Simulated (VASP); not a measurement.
# YSb (Fm-3m) in VASP: notebook

YSb is run at these levels: PBEsol; tasks: single point, relaxation of cell and atoms.

Everything below comes from runs of VASP 6.6.1. Logs are shortened: lines on timing, memory, paths and dates and some standing lists are left out, and cuts for length are marked.

**1. The cell of the first run**

It takes space group Fm-3m (No. 225, cubic). Conventional cell: a = 6.118 Å, b = 6.118 Å, c = 6.118 Å, α = 90.00°, β = 90.00°, γ = 90.00°. Y (site symmetry m-3m) has 6 Sb at 3.06 Å within 4.0 Å. Sb (site symmetry m-3m) has 6 Y at 3.06 Å within 4.0 Å.

**2. Single point, PBEsol**

The input, INCAR:

```
SYSTEM = YSb
PREC     = Accurate       ! precision mode
ENCUT    = 500            ! plane-wave cutoff, eV
EDIFF    = 1E-6           ! SCF threshold, eV
ISMEAR   = 0              ! smearing method
SIGMA    = 0.1            ! smearing width, eV
LREAL    = .FALSE.        ! projectors in reciprocal space
LASPH    = .TRUE.         ! aspherical terms in the spheres
NELM     = 120            ! most SCF steps
ALGO     = Normal         ! electronic algorithm
ISIF     = 2              ! what is computed and relaxed
LWAVE    = .FALSE.        ! write WAVECAR
LCHARG   = .TRUE.         ! write CHGCAR
GGA      = PS             ! functional
LELF     = .TRUE.         ! ELF
LVHAR    = .TRUE.       
NBANDS   = 15             ! bands
GGA_COMPAT= .FALSE.
```

The input, KPOINTS:

```
regular mesh
0
G
  12 12 12
  0 0 0
```

The input, POSCAR:

```
YSb
1.0
    0.0000000000      3.0588081042      3.0588081042
    3.0588081042      0.0000000000      3.0588081042
    3.0588081042      3.0588081042      0.0000000000
Y Sb
1 1
Direct
    0.5000000000      0.5000000000      0.5000000000
    0.0000000000      0.0000000000      0.0000000000
```

Potentials or basis: VASP PAW PBE potentials, release 64 (Y_sv, Sb).

Command:

```bash
cat potpaw_PBE.64/Y_sv/POTCAR potpaw_PBE.64/Sb/POTCAR > POTCAR
mpirun -np 1 vasp_std > vasp.out
```

OUTCAR:

```text
SYSTEM = YSb
   PREC = Accurate
   ENCUT = 500
   EDIFF = 1E-6
   ISMEAR = 0
   LREAL = .FALSE.
   LASPH = .TRUE.
   NELM = 120
   ISIF = 2
   GGA = PS

 ion  position               nearest neighbor table
   1  0.500  0.500  0.500-   2 3.06   2 3.06   2 3.06   2 3.06   2 3.06   2 3.06
   2  0.000  0.000  0.000-   1 3.06   1 3.06   1 3.06   1 3.06   1 3.06   1 3.06

  LATTYP: Found a face centered cubic cell.
 ALAT       =     6.1176162084

  Lattice vectors:

 A1 = (   0.0000000000,   3.0588081042,   3.0588081042)
 A2 = (   3.0588081042,   0.0000000000,   3.0588081042)
 A3 = (   3.0588081042,   3.0588081042,   0.0000000000)

Analysis of symmetry for initial positions (statically):
=====================================================================
 Subroutine PRICEL returns:
 Original cell was already a primitive cell.

 Routine SETGRP: Setting up the symmetry group for a
 face centered cubic supercell.

 Subroutine GETGRP returns: Found 48 space group operations
 (whereof 48 operations were pure point group operations)
 out of a pool of 48 trial point group operations.

The static configuration has the point symmetry O_h .

Analysis of symmetry for dynamics (positions and initial velocities):
=====================================================================
 Subroutine PRICEL returns:
 Original cell was already a primitive cell.

 Routine SETGRP: Setting up the symmetry group for a
 face centered cubic supercell.

 Subroutine GETGRP returns: Found 48 space group operations
 (whereof 48 operations were pure point group operations)
 out of a pool of 48 trial point group operations.

The dynamic configuration has the point symmetry O_h .

 Subroutine INISYM returns: Found 48 space group operations
 (whereof 48 operations are pure point group operations),
 and found     1 'primitive' translations

----------------------------------------------------------------------------------------

                                     Primitive cell

  volume of cell :      57.2383

  direct lattice vectors                    reciprocal lattice vectors
     0.000000000  3.058808104  3.058808104    -0.163462363  0.163462363  0.163462363
     3.058808104  0.000000000  3.058808104     0.163462363 -0.163462363  0.163462363
     3.058808104  3.058808104  0.000000000     0.163462363  0.163462363 -0.163462363

  length of vectors
     4.325807906  4.325807906  4.325807906     0.283125117  0.283125117  0.283125117

  position of ions in fractional coordinates (direct lattice)
     0.500000000  0.500000000  0.500000000
     0.000000000  0.000000000  0.000000000

  ion indices of the primitive-cell ions
   primitive index   ion index
                 1           1
                 2           2

----------------------------------------------------------------------------------------
[... 87 lines left out ...]
   IALGO  =     38    algorithm
   IMIX   =      4    mixing-type and parameters
     AMIX     =   0.40;   BMIX     =  1.00
     AMIX_MAG =   1.60;   BMIX_MAG =  1.00
  volume/ion in A,a.u.               =      28.62       193.13
  Fermi-wavevector in a.u.,A,eV,Ry     =   1.070416  2.022793 15.589425  1.145790
  Thomas-Fermi vector in A             =   2.206125
   LORBIT       =      0    0 simple, 1 ext, 2 COOP (PROOUT), +10 PAW based schemes
   GGA     = PS    functional components
   LHFCALC =     F    Hartree Fock is set to
   AEXX    =    0.0000 exact exchange contribution
   IVDW    =     0    specifies the selected vdW correction
   LEPSILON=     F    determine dielectric tensor
   LRPA    =     F    only Hartree local field effects (RPA)
 non-spin polarized calculation
 Gauss-broadening in eV      SIGMA  =   0.10
  energy-cutoff  :      500.00
  volume of cell :       57.24
 maximum number of plane-waves:      1475
   NGX = 15   NGY = 15   NGZ = 15

 number of electron      16.0000000 magnetization

 Free energy of the ion-electron system (eV)
  ---------------------------------------------------
  ext. energy  EPLUGINS =         0.00000000
  ---------------------------------------------------
  free energy    TOTEN  =       -13.77984162 eV

  energy without entropy =      -13.77845580  energy(sigma->0) =      -13.77914871

 E-fermi :   5.2609     XC(G=0):  -9.9415

 val. band max:        5.2357441847   @ k =   0.5000   0.4167   0.0000
 cond. band min:       5.3509303650   @ k =   0.4167   0.3333   0.0000
 fundamental gap:      0.1151861803
 Fermi energy:         5.2609265164

 k-point     1 :       0.0000    0.0000    0.0000
  band No.  band energies     occupation
      1     -37.3897      2.00000
      2     -17.3845      2.00000
      3     -17.3845      2.00000
      4     -17.3845      2.00000
      5      -4.7183      2.00000
      6       6.0848      0.00000
      7       6.0848      0.00000
      8       6.0848      0.00000
      9       6.3384      0.00000
     10       6.3384      0.00000
     11       6.3384      0.00000
     12       7.0099      0.00000
     13       7.0099      0.00000
     14       9.4373      0.00000
[... 401 lines left out ...]
      2     -17.4920      2.00000
      3     -17.4118      2.00000
      4     -17.3941      2.00000
      5      -3.1865      2.00000
      6       1.3231      2.00000
      7       3.2006      2.00000
      8       3.5307      2.00000
      9       7.7761      0.00000
     10       8.1019      0.00000
     11       8.1795      0.00000
     12       9.8077      0.00000
     13      10.3883      0.00000
     14      11.0002      0.00000
     15      13.2770      0.00000

 [... further k-points ...]

------------------------ aborting loop because EDIFF is reached ----------------------------------------

  FORCE on cell =-STRESS in cart. coord.  units (eV):
  Direction    XX          YY          ZZ          XY          YZ          ZX
  --------------------------------------------------------------------------------------
  -------------------------------------------------------------------------------------
  Total        0.0168218      0.0168218      0.0168218     -0.0000000      0.0000000      0.0000000
  in kB        0.4708654      0.4708654      0.4708654     -0.0000000      0.0000000      0.0000000
  external PRESSURE =       0.4708654 kB  Pullay stress =       0.0000000 kB

 VOLUME and BASIS-vectors are now :
 -----------------------------------------------------------------------------
  energy-cutoff  :      500.00
  volume of cell :       57.24
      direct lattice vectors                 reciprocal lattice vectors
     0.000000000  3.058808104  3.058808104    -0.163462363  0.163462363  0.163462363
     3.058808104  0.000000000  3.058808104     0.163462363 -0.163462363  0.163462363
     3.058808104  3.058808104  0.000000000     0.163462363  0.163462363 -0.163462363

 POSITION                                       TOTAL-FORCE (eV/Angst)
 -----------------------------------------------------------------------------------
      3.05881      3.05881      3.05881         0.000000      0.000000      0.000000
      0.00000      0.00000      0.00000        -0.000000      0.000000     -0.000000
 -----------------------------------------------------------------------------------
    total drift:                               -0.000000     -0.000000      0.000000

  FREE ENERGIE OF THE ION-ELECTRON SYSTEM (eV)
  ---------------------------------------------------
  free  energy   TOTEN  =       -13.7798416164 eV

  energy  without entropy=      -13.7784558041  energy(sigma->0) =      -13.77914871
```

OSZICAR:

```text
N       E                     dE             d eps       ncg     rms          rms(c)
DAV:   1     0.495372770659E+02    0.49537E+02   -0.67848E+03  2184   0.900E+02
DAV:   2    -0.107870535030E+02   -0.60324E+02   -0.57283E+02  2912   0.199E+02
DAV:   3    -0.144608512002E+02   -0.36738E+01   -0.36345E+01  3554   0.345E+01
DAV:   4    -0.145597217552E+02   -0.98871E-01   -0.98790E-01  2774   0.512E+00
DAV:   5    -0.145621656472E+02   -0.24439E-02   -0.24438E-02  3063   0.661E-01    0.264E+01
DAV:   6    -0.138552735178E+02    0.70689E+00   -0.84606E-01  2421   0.537E+00    0.188E+01
DAV:   7    -0.138086654987E+02    0.46608E-01   -0.57857E-01  2983   0.447E+00    0.368E+00
DAV:   8    -0.137814604442E+02    0.27205E-01   -0.15759E-01  2342   0.250E+00    0.454E-01
DAV:   9    -0.137797957007E+02    0.16647E-02   -0.99281E-03  2447   0.710E-01    0.199E-01
DAV:  10    -0.137798321761E+02   -0.36475E-04   -0.44510E-04  2797   0.154E-01    0.199E-01
DAV:  11    -0.137798453658E+02   -0.13190E-04   -0.78616E-05  2688   0.790E-02    0.908E-02
DAV:  12    -0.137798424484E+02    0.29174E-05   -0.40139E-06  2898   0.171E-02    0.138E-02
DAV:  13    -0.137798416164E+02    0.83204E-06   -0.12131E-06  2490   0.573E-03
   1 F= -.13779842E+02 E0= -.13779149E+02  d E =-.138581E-02
```

Wall time 37 s (1 thread of Intel Xeon 8481C, shared host); peak memory 0.23 GiB.

What came out:

| Quantity | Value |
| --- | --- |
| Free energy | -13.7798 eV |
| Pressure | 0.0 GPa |
| Band gap on the k mesh | zero (bands 8 and 9 overlap by 1.36 eV) |

Caveat: the PAW data sets were made with another functional, which shifts forces and pressure a little; spin-orbit coupling is left out, which moves the levels of the heavy elements.

**3. Relaxation of cell and atoms, PBEsol**

This run uses another cell than the first one, of 28.96 Å³/atom.

The input, INCAR:

```
SYSTEM = YSb
  PREC = Accurate
  ENCUT = 500
  EDIFF = 1E-7
  ISMEAR = 0
  SIGMA = 0.1
  LREAL = .False.
  LASPH = .True.
  NELM = 120
  ALGO = Normal
  ISIF = 3
  LWAVE = .False.
  LCHARG = .False.
  GGA = PS
  IBRION = 2
  NSW = 50
  EDIFFG = -0.003
  GGA_COMPAT = .False.
  NELMIN = 4
```

The input, KPOINTS:

```
regular mesh
0
Gamma
  12 12 12
  0 0 0
```

The input, POSCAR:

```
YSb
1.0
    0.0000000000      3.0707474872      3.0707474872
    3.0707474872      0.0000000000      3.0707474872
    3.0707474872      3.0707474872      0.0000000000
Y Sb
1 1
Direct
    0.5000000000      0.5000000000      0.5000000000
    0.0000000000      0.0000000000      0.0000000000
```

Potentials or basis: VASP PAW PBE potentials, release 64 (Y_sv, Sb).

Command:

```bash
cat potpaw_PBE.64/Y_sv/POTCAR potpaw_PBE.64/Sb/POTCAR > POTCAR
mpirun -np 1 vasp_std > vasp.out
```

Wall time 94 s (1 thread of Intel Xeon 8481C, shared host); peak memory 0.24 GiB.

The run converged. Its results:

```yaml
Free_energy: -13.7799 eV
Relaxed_volume: 28.64 Å³/atom
Relaxed_cell: a = 4.327 Å, b = 4.327 Å, c = 4.327 Å, α = 60.00°, β = 60.00°, γ = 60.00°
Space_group_after_relaxing_to_0.1_Å: Fm-3m (No. 225)
Energy_gained_by_relaxing: 0.7 meV/atom
Ionic_steps: 3
Pressure_after_relaxing: 0.0 GPa
Band_gap_on_the_k_mesh: zero (bands 8 and 9 overlap by 1.36 eV)
```

Step by step:
```
step  energy change (eV)  largest force (eV/Å)  pressure (GPa)  volume (Å³)
   1              0.0000                0.0000           -0.70        57.91
   2             -0.0008                0.0000            0.49        56.86
   3             -0.0014                0.0000            0.00        57.28
```

Final structure:
```yaml
crystal:
  lattice:
    - [0.00000, 3.05957, 3.05957]
    - [3.05957, 0.00000, 3.05957]
    - [3.05957, 3.05957, 0.00000]
  atoms:
    - { symbol: Y, position: [0.50000, 0.50000, 0.50000] }
    - { symbol: Sb, position: [0.00000, 0.00000, 0.00000] }
```

Levels at points of the mesh, in eV from the Fermi level:
| k point | band 5 | band 6 | band 7 | band 8 | band 9 | band 10 | band 11 | band 12 |
| --- | --- | --- | --- | --- | --- | --- | --- | --- |
| (0.00, 0.00, 0.00) | -9.98 | 0.82 | 0.82 | 0.82 | 1.08 | 1.08 | 1.08 | 1.75 |
| (0.50, 0.00, 0.00) | -8.40 | -4.31 | -1.82 | -1.82 | 2.97 | 2.97 | 3.24 | 3.40 |
| (0.50, 0.50, 0.00) | -8.75 | -2.94 | -0.70 | -0.70 | -0.54 | 2.62 | 3.02 | 3.67 |

Caveat: the PAW data sets were made with another functional, which shifts forces and pressure a little; spin-orbit coupling is left out, which moves the levels of the heavy elements.

**4. Single point, PBEsol**

The input, INCAR:

```
ALGO = Normal ; EDIFF = 1E-6
ENCUT = 500 ; GGA = PS
GGA_COMPAT = False ; ISIF = 2
ISMEAR = 0 ; LASPH = True
LCHARG = True ; LELF = True
LREAL = False ; LVHAR = True
LWAVE = False ; NBANDS = 15
NELM = 120 ; PREC = Accurate
SIGMA = 0.1
```

The input, KPOINTS:

```
k-points
0
Gamma
  12 12 12
```

The input, POSCAR:

```
YSb
1.0
    0.0000000000      3.0588081042      3.0588081042
    3.0588081042      0.0000000000      3.0588081042
    3.0588081042      3.0588081042      0.0000000000
Y Sb
1 1
Direct
    0.5000000000      0.5000000000      0.5000000000
    0.0000000000      0.0000000000      0.0000000000
```

Command:

```bash
cat potpaw_PBE.64/Y_sv/POTCAR potpaw_PBE.64/Sb/POTCAR > POTCAR
mpirun -np 1 vasp_std > vasp.out
```

It took 35 s on 1 thread of Intel Xeon 8481C, shared host; peak memory 0.23 GiB.

It converged, with:

```yaml
Free_energy: -13.7798 eV
Pressure: 0.0 GPa
Band_gap_on_the_k_mesh: zero (bands 8 and 9 overlap by 1.36 eV)
```

Levels at points of the mesh, in eV from the Fermi level:
```
           k point  band 5  band 6  band 7  band 8  band 9  band 10  band 11  band 12
(0.00, 0.00, 0.00)   -9.98    0.82    0.82    0.82    1.08     1.08     1.08     1.75
(0.50, 0.00, 0.00)   -8.40   -4.31   -1.82   -1.82    2.97     2.97     3.24     3.41
(0.50, 0.50, 0.00)   -8.76   -2.94   -0.70   -0.70   -0.54     2.62     3.02     3.68
```

Caveat: the PAW data sets were made with another functional, which shifts forces and pressure a little; spin-orbit coupling is left out, which moves the levels of the heavy elements.

The gap in the log of VASP goes by the Fermi energy; the results here count the filled bands.